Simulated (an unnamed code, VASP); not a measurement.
**TiS2: VASP beside the unnamed code**

Aim: how closely do two programs agree when they are given the same cell, functional and k mesh? Of the first pair: The structure shown is the start of the unnamed-code relaxation below; VASP solves that cell, so the two are compared at the walk's first step.

Method: plane waves, with VASP 6.6.1 beside it; PBE with D3(BJ), in the unnamed code.

**1. The starting structure**

The structure is trigonal, space group P-3m1 (No. 164). The conventional cell has a = 3.359 Å, b = 3.359 Å, c = 5.634 Å, α = 90.00°, β = 90.00°, γ = 120.00°. S has 3 Ti at 2.42 Å nearest. Nearest to Ti lie 6 S at 2.42 Å. Farther neighbours and most contacts between anions are not listed.

As a file:

```cif
data_structure
_symmetry_space_group_name_H-M 'P-3m1'
_symmetry_Int_Tables_number 164
_cell_length_a 3.3586
_cell_length_b 3.3586
_cell_length_c 5.6336
_cell_angle_alpha 90.000
_cell_angle_beta 90.000
_cell_angle_gamma 120.000
_cell_volume 55.03
loop_
_atom_site_label
_atom_site_type_symbol
_atom_site_symmetry_multiplicity
_atom_site_Wyckoff_symbol
_atom_site_fract_x
_atom_site_fract_y
_atom_site_fract_z
_atom_site_occupancy
S1 S 2 d 0.33333 0.66667 0.25649 1
Ti1 Ti 1 a 0.00000 0.00000 0.00000 1
```

**2. The unnamed code: relaxation, PBE with D3(BJ)**

The unnamed code runs on its PAW soft_1 files.

The two programs are compared at the cell with which this relaxation starts, whose forces are those of its first step.

File input.yaml:

```yaml
crystal:
  lattice:
    - [3.3586063154, 0.0, 0.0]
    - [-1.6793031577, 2.9086383904, 0.0]
    - [0.0, 0.0, 5.6336066075]
  atoms:
    - { symbol: S, position: [0.3333333331, 0.6666666669, 0.2564944723] }
    - { symbol: S, position: [0.6666666669, 0.3333333331, 0.7435055277] }
    - { symbol: Ti, position: [0.0, 0.0, 0.0] }
kpoints:
  mp_grid: { grid: [15, 15, 8] }
hamiltonian:
  xc: pbe
  dispersion: d3bj
  pseudopotentials: { kind: paw, paw: { folder: soft_1 } }
scf:
  occupations: { method: methfessel_paxton, width: 0.2 }
output:
  forces: true
  stress: true
  eigenvalues: true
relax:
  adjacent_minimum: "off"
  f_tol: 0.001
  max_steps: 60
  cell: { stress_tol: 0.01, fix: [c, angles] }
```

Started as:

```sh
dft run input.yaml --threads 4 --pin off --max-ram 10240MiB --backend cpu --events-out ev --progress --plain --runs-dir out
```

Numbers of over 12 decimals in the logs are rounded to 6 here.

The log of the run:

```text
Warning: crystal.symmetry: narrowed to the stabiliser of the fixed cell quantities (relax.cell.fix) — unitary ops 12 → 4. The narrowing is safe, since a smaller group never makes results wrong: the run goes on under it, on as many k-points as the starting group would need, or more. Excluded: 8 operations that would move a fixed cell quantity at a test strain (relax.cell.fix fixes c, alpha, beta, gamma). The cell can leave their symmetry as it relaxes.
Engine: dft, x86_64-unknown-linux-gnu
Pseudopotentials: kind: paw
Pseudopotential: S, paw, valence charge 6, recommended cutoff 420 eV (normal), soft_1/S.paw
Pseudopotential: Ti, paw, valence charge 12, recommended cutoff 420 eV (normal), soft_1/Ti.paw
Functional definition: PBE
  parameter kappa = 0.804
  parameter beta = 0.066725
  exchange = pbe_x(kappa = kappa, mu = beta*pi^2/3)
  correlation = pbe_c(beta = beta)
Crystal: 3 atoms, lattice volume = 55.035 Å³
Basis set: ecut = 420 eV, 1099 PW (Γ), exchange–correlation on 48×48×80 points (8 copies of the dense FFT grid, shifted against one another)
Bands: 16, of which v1, the nominal top of the filled ones, is band 12 counted from 1 (11 counted from 0)
Symmetry: 4 space group operations
k-points: 488 of 1800
Non-local potential: S, projectors of the file, l = 0: 2, l = 1: 2, l = 2: 1
Non-local potential: Ti, projectors of the file, l = 0: 3, l = 1: 2, l = 2: 3, l = 3: 1
PAW form: soft (Blöchl's): semilocal exchange-correlation on the pseudo side does not see the compensation charge
PAW one-centre angular grid: S, 110 points (default); XC on 64 Gauss nodes
PAW one-centre angular grid: Ti, 590 points (default); XC on 64 Gauss nodes
Initial density: superposition of atomic densities (chi_scale 0.1, normalization cell, long waves kept (reshape's long-wave potential 0.06 eV rms))
Initial wavefunctions: pseudopotential atomic-orbital guess
Functional: x = pbe(κ = 0.804, μ = 0.219515), c = pbe(β = 0.066725)
SCF iter   1: F=—  HF=-4310.634044 eV  |F-HF|=—  |Δ(HF+E_count)|=         —  Δρ=9.29e-2  dr2=1.49e1  ethr=3.10e-3  ⟨swp⟩=5.4  Hψ=42071  notcnv=0
preconditioner: auto → Kerker (q_TF=auto, 2.376 Å⁻¹)  [metal: Δε(μ)=0.015 eV  Ē_g=6.474 eV  σ=0.200 eV  W_gap=0.06  n_scr=10 (ndim 8)  ℏωp=20.0 eV  f_vac=0.000  D(μ)=1.38/eV (n_scr^D=2)]
SCF iter   2: F=—  HF=-4309.506494 eV  |F-HF|=—  |Δ(HF+E_count)|=    1.13e0  S|Δr|=    0.00e0  Δρ=4.79e-2  dr2=4.90e0  ethr=3.10e-3  ⟨swp⟩=2.7  Hψ=14063  notcnv=0
SCF iter   3: F=—  HF=-4308.859306 eV  |F-HF|=—  |Δ(HF+E_count)|=   6.47e-1  S|Δr|=    0.00e0  Δρ=1.01e-2  dr2=1.93e-1  ethr=3.10e-3  ⟨swp⟩=3.0  Hψ=13630  notcnv=0
SCF iter   4: F=—  HF=-4308.834595 eV  |F-HF|=—  |Δ(HF+E_count)|=   2.47e-2  S|Δr|=    0.00e0  Δρ=3.88e-3  dr2=1.40e-2  ethr=8.05e-4  ⟨swp⟩=1.4  Hψ=11484  notcnv=0
SCF iter   5: F=—  HF=-4308.836365 eV  |F-HF|=—  |Δ(HF+E_count)|=   1.77e-3  S|Δr|=    0.00e0  Δρ=1.63e-3  dr2=2.14e-3  ethr=5.81e-5  ⟨swp⟩=2.0  Hψ=10786  notcnv=0
SCF iter   6: F=—  HF=-4308.836989 eV  |F-HF|=—  |Δ(HF+E_count)|=   6.24e-4  S|Δr|=    0.00e0  Δρ=4.98e-4  dr2=1.85e-4  ethr=8.93e-6  ⟨swp⟩=2.0  Hψ=10611  notcnv=0
SCF iter   7: F=—  HF=-4308.837033 eV  |F-HF|=—  |Δ(HF+E_count)|=   4.39e-5  S|Δr|=    0.00e0  Δρ=1.01e-4  dr2=8.60e-6  ethr=7.70e-7  ⟨swp⟩=2.3  Hψ=11900  notcnv=0
SCF iter   8: F=—  HF=-4308.837014 eV  |F-HF|=—  |Δ(HF+E_count)|=   1.90e-5  S|Δr|=    0.00e0  Δρ=2.17e-5  dr2=3.30e-7  ethr=3.58e-8  ⟨swp⟩=2.2  Hψ=11220  notcnv=0
SCF iter   9: F=-4308.837014 eV  HF=-4308.837014 eV  |F-HF|=3.99e-8  |Δ(HF+E_count)|=   3.49e-7  S|Δr|=    0.00e0  Δρ=9.09e-6  dr2=6.62e-8  ethr=4.17e-10  ⟨swp⟩=7.4  Hψ=39666  notcnv=0
SCF 1 converged in 9 iterations: F = -4308.837014 eV  dr2 = 6.62e-8
  greatest PAW one-centre occupation: 0.999 electrons in one spin orbital (limit 2), on the Ti atom at site 2 (counted from 0), in its partial waves of l = 0
relax step   1: F+E_penalty+E_count = -4308.83701389 eV  Δ(F+E_penalty+E_count) = +0.000e0 eV  max|allowed force component| = 1.646e-1 eV/Å  Δτ_max = 0.0000 Å  P = -1.180 GPa  Ω = 55.035 Å³  fix = [c, alpha, beta, gamma]  reactions: c -2.127 GPa; alpha -0.000, beta +0.000, gamma -0.000 GPa/rad  (9 SCF iters, dr2 threshold 1.00e-7 eV, accepted)
[...]
relax step   3: F+E_penalty+E_count = -4308.83906433 eV  Δ(F+E_penalty+E_count) = -7.316e-4 eV  max|allowed force component| = 1.769e-3 eV/Å  Δτ_max = 0.0078 Å  P = -0.340 GPa  Ω = 55.005 Å³  energy of the carried Pulay correction = +5.996e-6 eV  fix = [c, alpha, beta, gamma]  reactions: c -0.926 GPa; alpha +0.000, beta -0.000, gamma +0.000 GPa/rad  (5 SCF iters, dr2 threshold 2.21e-7 eV, accepted)
[...]
relax step   4: F+E_penalty+E_count = -4308.83907289 eV  Δ(F+E_penalty+E_count) = -8.559e-6 eV  max|allowed force component| = 2.198e-4 eV/Å  Δτ_max = 0.0002 Å  P = -0.305 GPa  Ω = 54.980 Å³  energy of the carried Pulay correction = +1.113e-5 eV  fix = [c, alpha, beta, gamma]  reactions: c -0.912 GPa; alpha -0.000, beta +0.000, gamma -0.000 GPa/rad  (5 SCF iters, dr2 threshold 5.48e-9 eV, accepted)
[...]
relax step   5: F+E_penalty+E_count = -4308.83906205 eV  Δ(F+E_penalty+E_count) = +1.083e-5 eV  max|allowed force component| = 2.120e-4 eV/Å  Δτ_max = 0.0000 Å  P = -0.304 GPa  Ω = 54.980 Å³  fix = [c, alpha, beta, gamma]  reactions: c -0.912 GPa; alpha +0.000, beta -0.000, gamma +0.000 GPa/rad  stress off target by 8.19e-4 GPa on what of the cell is left free  SCF on the basis re-selected at this cell (its energy is not comparable with the rows above)  (7 SCF iters)
basis re-selected at this cell: Δ(F+E_penalty+E_count) = +1.083e-5 eV, ΔP = +0.000 GPa vs the last step (what re-selecting the basis moved, of the pressure what is left beyond the Pulay correction that the steps carried, after the strain that the cell walked since its last selection, with what the two solves' SCF thresholds leave and, on support functions, any second-order correction that the steps lacked; it is no m [...]
SCF converged after 7 iterations
Stability not checked: this state was not tested for a lower state beside it, because cold or Methfessel-Paxton smearing, or corrected tetrahedra, fill the levels in a way that the test cannot read (fill_not_monotonic; see scf.lower_state_search)
Free energy (F): -4308.839062 eV
Harris-Foulkes:  -4308.839062 eV  (|F-HF|=0.00e0)
Internal energy: -4308.841016 eV  (E = F + TS)
E sigma→0 (E₀):  -4308.839551 eV
Entropy (-TS):   0.001954 eV (0.651 meV/atom)
Fermi energy:    8.354113 eV
--- Per-component energies (eV) ---
  E_band       = -201.652578
  E_kinetic    = 491.504011
  E_local      = -1591.374990  (includes V_loc(G=0)·N_el)
  E_nonlocal   = 128.190010
  E_hartree    = 636.476464
  E_xc         = -294.847437
  E_vxc        = -312.051349  (∫ρ·V_xc dr)
  E_paw        = -2257.937939  (= ΣΔE_a)
  E_vpaw       = -190.873127  (= ΣTr[D̂ρ^β])
  E_aug_tail   = -0.000073  (compensation charges beyond the density's cutoff)
  E_ewald      = -1419.645531
  E_disp       = -1.205531  (pairwise vdW)
  E_smearing   = 0.001954  (= −TS)
  E_closure    = 0.000000  (closes the sum)
  Σ components = -4308.839062   (vs F -4308.839062, Δ=0.00e0)
--- Forces (eV/Å), atoms counted from 1 ---
  atom   1  S      0.00000000    -0.00000000    -0.00021196
  atom   2  S     -0.00000000     0.00000000     0.00021196
  atom   3  Ti     0.00000000     0.00000000     0.00000000
  max |Σ_I F_I| component: 1.97e-31 eV/Å
--- Stress (GPa, compression-positive) ---
       -0.000819      -0.000000       0.000000
       -0.000000      -0.000819      -0.000000
        0.000000      -0.000000      -0.911576
  P = ⅓ Tr σ = -0.3044 GPa (-3.044 kbar)
--- Band table (eV; the first three rows and the last of 488) ---
  k-point 0: bands = [... 8 lower, 5.6283, 8.3795, 8.5478, 8.5478, 8.9154, 8.9154, 9.2309, 11.8894]
  k-point 1: bands = [... 8 lower, 5.6356, 7.9330, 8.5155, 8.5155, 8.9130, 8.9130, 9.4706, 11.9407]
  k-point 2: bands = [... 8 lower, 5.6536, 7.1113, 8.4407, 8.4407, 8.9059, 8.9059, 9.7406, 12.0647]
  k-point 487: bands = [... 8 lower, 5.4297, 5.6784, 5.7072, 6.8543, 8.5531, 10.0322, 10.4474, 12.2724]
--- Relaxed structure (4 steps of the walk, 4 accepted, 1 SCFs on fresh bases) ---
  F+E_penalty+E_count = -4308.83906205 eV   max|allowed force component| = 2.120e-4 eV/Å   (the final SCF, on the basis selected at the relaxed cell)
  cell:  # Å, volume = 54.9800 Å³
    - [3.356941, -9.084688175718902e-19, 0]
    - [-1.678470, 2.907196, 0]
    - [0, 0, 5.6336066075]
  atoms:
    - { symbol: S, position: [0.333333, 0.666667, 0.254426] }
    - { symbol: S, position: [0.666667, 0.333333, 0.745574] }
    - { symbol: Ti, position: [0, 0, 0] }
```

Elapsed: 76 s, on 4 threads of Intel Xeon at 2.50GHz (Skylake/Cascade Lake), shared host; peak memory 0.71 GiB.

**3. VASP: single point, PBE with D3(BJ), start cell, pair 1**

The same cell, functional, mesh and smearing now go to VASP, with its own data sets.

Lines of VASP's logs that name or quote its potential files are left out.

File INCAR:

```
SYSTEM = TiS2
PREC = Accurate
ENCUT = 400
EDIFF = 1E-06
NELM = 120
ISMEAR = 1
SIGMA = 0.2
LREAL = .FALSE.
ALGO = Normal
GGA = PE
IVDW = 12
NBANDS = 18
LASPH = .TRUE.
LORBIT = 11
LWAVE = .FALSE.
LCHARG = .FALSE.
ISIF = 2
GGA_COMPAT = .FALSE.
KPAR = 2
```

File POSCAR:

```
TiS2
1.0
    3.3586060000      0.0000000000      0.0000000000
   -1.6793030000      2.9086380000      0.0000000000
    0.0000000000      0.0000000000      5.6336070000
S Ti
2 1
Direct
    0.3333333333      0.6666666667      0.2564944626
    0.6666666667      0.3333333333      0.7435055374
    0.0000000000      0.0000000000      0.0000000000
```

File KPOINTS:

```
Automatic mesh
0
Gamma
15 15 8
0 0 0
```

The projector-augmented-wave data sets are S and Ti_sv (PBE family, release 64).

Started as:

```sh
mpirun -np 2 vasp_std
```

The log of the run:

```text
[banner, memory and clock lines left out]
running    2 mpi-ranks, on    1 nodes
 distrk:  each k-point on    1 cores,    2 groups
 distr:  one band on    1 cores,    1 groups

 POSCAR found type information on POSCAR S Ti
 POSCAR found :  2 types and       3 ions
 LDA part: xc-table for (Slater+PW92), standard interpolation
 POSCAR, INCAR and KPOINTS ok, starting setup
 FFT: planning ... GRIDC
 FFT: planning ... GRID_SOFT
 FFT: planning ... GRID
 WAVECAR not read
 entering main loop
       N       E                     dE             d eps       ncg     rms          rms(c)
DAV:   1     0.187323030581E+03    0.18732E+03   -0.10253E+04  6912   0.113E+03
DAV:   2    -0.489875334108E+01   -0.19222E+03   -0.18693E+03  7356   0.319E+02
DAV:   3    -0.228881987619E+02   -0.17989E+02   -0.17498E+02  9700   0.951E+01
DAV:   4    -0.235220359692E+02   -0.63384E+00   -0.63282E+00  9128   0.170E+01
DAV:   5    -0.235419512653E+02   -0.19915E-01   -0.19910E-01 10092   0.277E+00    0.148E+01
DAV:   6    -0.210327958432E+02    0.25092E+01   -0.31142E+01  8110   0.464E+01    0.110E+01
DAV:   7    -0.201734743900E+02    0.85932E+00   -0.17197E+01  8554   0.308E+01    0.612E+00
DAV:   8    -0.199470916104E+02    0.22638E+00   -0.30413E+00  7904   0.142E+01    0.270E+00
DAV:   9    -0.198908093591E+02    0.56282E-01   -0.39552E-01  8258   0.501E+00    0.711E-01
DAV:  10    -0.198906784230E+02    0.13094E-03   -0.21890E-02  8024   0.122E+00    0.375E-01
DAV:  11    -0.198925195766E+02   -0.18412E-02   -0.12841E-02  9960   0.832E-01    0.376E-01
DAV:  12    -0.198906581008E+02    0.18615E-02   -0.80298E-03  9262   0.646E-01    0.791E-02
DAV:  13    -0.198907071338E+02   -0.49033E-04   -0.19996E-04  7792   0.102E-01    0.628E-02
DAV:  14    -0.198906723056E+02    0.34828E-04   -0.13611E-04  9516   0.801E-02    0.106E-02
DAV:  15    -0.198906729368E+02   -0.63121E-06   -0.35758E-06  7628   0.150E-02
   1 F= -.21095047E+02 E0= -.21095672E+02  d E =0.187340E-02
```

Parts of OUTCAR (step 3):

```text
ion  position               nearest neighbor table
   1  0.333  0.667  0.256-   3 2.42   3 2.42   3 2.42
   2  0.667  0.333  0.744-   3 2.42   3 2.42   3 2.42
   3  0.000  0.000  0.000-   1 2.42   2 2.42   2 2.42   1 2.42   2 2.42   1 2.42

  LATTYP: Found a hexagonal cell.
 ALAT       =     3.3586060000
 C/A-ratio  =     1.6773646566

 Subroutine GETGRP returns: Found 12 space group operations
 (whereof 12 operations were pure point group operations)

The static configuration has the point symmetry D_3d.

 Found    192 irreducible k-points:

   k-points           NKPTS =    192   k-points in BZ     NKDIM =    192   number of bands    NBANDS=     18

   dimension x,y,z NGX =    24 NGY =   24 NGZ =   40
   dimension x,y,z NGXF=    48 NGYF=   48 NGZF=   80

   ENCUT  =  400.0 eV  29.40 Ry    5.42 a.u.   5.48  5.48  9.19*2*pi/ulx,y,z

   NELECT =      24.0000    total number of electrons

 k-points in reciprocal lattice and weights: Automatic mesh
   0.00000000  0.00000000  0.00000000       0.001
   0.06666667  0.00000000  0.00000000       0.003
   0.13333333  0.00000000  0.00000000       0.003
   0.20000000 -0.00000000  0.00000000       0.003
   0.26666667  0.00000000  0.00000000       0.003
   0.33333333 -0.00000000  0.00000000       0.003
   0.40000000 -0.00000000  0.00000000       0.003
   0.46666667 -0.00000000  0.00000000       0.003
   0.06666667  0.06666667  0.00000000       0.003
[...]
0.33333333  0.26666667  0.50000000       0.007
   0.33333333  0.33333333  0.50000000       0.001

 average (electrostatic) potential at core
       1 -85.2970       2 -85.2970       3 -75.7615

 E-fermi :   5.8901

 k-point     1 :       0.0000    0.0000    0.0000
  band No.  band energies     occupation
    ...
      6      -6.2478      2.00000
      7       0.3343      2.00000
      8       3.2329      2.00000
      9       3.2329      2.00000
     10       5.9327      0.64904
     11       6.1045     -0.06214
     12       6.1045     -0.06214
     13       6.4670     -0.00035
     14       6.4670     -0.00035
     15       6.7422     -0.00000
    ...

 k-point     2 :       0.0667    0.0000    0.0000
  band No.  band energies     occupation
    ...
      8       3.1216      2.00000
      9       3.2513      2.00000
     10       5.5619      2.04235
     11       5.7768      1.80909
     12       5.9266      0.69711
     13       6.5825     -0.00001
     14       6.7690     -0.00000
     15       6.8906     -0.00000
     16       9.2610     -0.00000
     17       9.3519     -0.00000
    ...

 k-point     3 :       0.1333    0.0000    0.0000
  band No.  band energies     occupation
    ...
      8       2.8478      2.00000
      9       3.2996      2.00000
     10       4.6541      2.00000
     11       5.3421      2.00074
     12       5.8068      1.64176
     13       6.5265     -0.00007
     14       7.1181     -0.00000
     15       7.1524     -0.00000
     16       9.1549     -0.00000
     17       9.3328     -0.00000
    ...

 Edisp (eV)   -1.20437

  Total      -0.30293    -0.30293    -0.74875     0.00000     0.00000     0.00000
  in kB      -8.81887    -8.81887   -21.79774     0.00000     0.00000     0.00000
  external pressure =      -13.15 kB  Pullay stress =        0.00 kB

  energy-cutoff  :      400.00
  volume of cell :       55.03
      direct lattice vectors                 reciprocal lattice vectors
     3.358606000  0.000000000  0.000000000     0.297742575  0.171901763  0.000000000
    -1.679303000  2.908638000  0.000000000     0.000000000  0.343803526  0.000000000
     0.000000000  0.000000000  5.633607000     0.000000000  0.000000000  0.177506170

 POSITION                                       TOTAL-FORCE (eV/Angst)
 -----------------------------------------------------------------------------------
     -0.00000      1.93909      1.44499         0.000000      0.000000     -0.152152
      1.67930      0.96955      4.18862        -0.000000     -0.000000      0.152152
      0.00000      0.00000      0.00000         0.000000     -0.000000     -0.000000
 -----------------------------------------------------------------------------------
    total drift:                                0.000000     -0.000000     -0.000000

  FREE ENERGIE OF THE ION-ELECTRON SYSTEM (eV)
  ---------------------------------------------------
  free  energy   TOTEN  =       -21.0950474884 eV

  energy  without entropy=      -21.0969208884  energy(sigma->0) =      -21.09567196

 total charge
# of ion       s       p       d       tot
------------------------------------------
    1        1.358   2.371   0.000   3.729
    2        1.358   2.371   0.000   3.729
    3        2.188   6.197   1.821  10.206
--------------------------------------------------
tot          4.905  10.938   1.821  17.664

[... 3 further parts left out ...]
```

This run has no spin polarisation, so a moment on Ti, if there is one, isn't seen.

**4. Differences**

Known differences besides the potentials themselves: the cutoff is 420 eV in the unnamed code and 400 eV in VASP. Total energies have different zeros and are not compared.

Forces (eV/Å; atoms numbered as in POSCAR):

| atom | unnamed code x, y, z | VASP x, y, z |
| --- | --- | --- |
| S1 | 0.000, 0.000, -0.165 | 0.000, 0.000, -0.152 |
| S2 | 0.000, 0.000, 0.165 | 0.000, 0.000, 0.152 |
| Ti3 | 0.000, 0.000, 0.000 | 0.000, 0.000, 0.000 |

The forces differ by 5.9 meV/Å r.m.s., which is 8.2 % of the r.m.s. force of 0.072 eV/Å (both taken over all components).

**5. The unnamed code: relaxation, PBE with D3(BJ)**

This run makes the geometry at which the two programs are then compared.

The structure compared here is the end of the unnamed-code relaxation.

This is the run of step 2 again, met here at its other cell.

(Continued in part 2 of 2.)

[Lines on the potential files, build, host, timing and source positions are cut from VASP's logs without a mark.]

[Logs are printed without paths, hosts, clocks, repeated set-up lines and the standing remarks that a program may print on its own settings, such as how far it seeks lower states.]

[Hosts, paths, dates, database ids (printed as entryN), source tags and the programs' standing remarks are cut or masked in the printed files.]

[VASP runs that did not converge can be left out without a line of their own.]
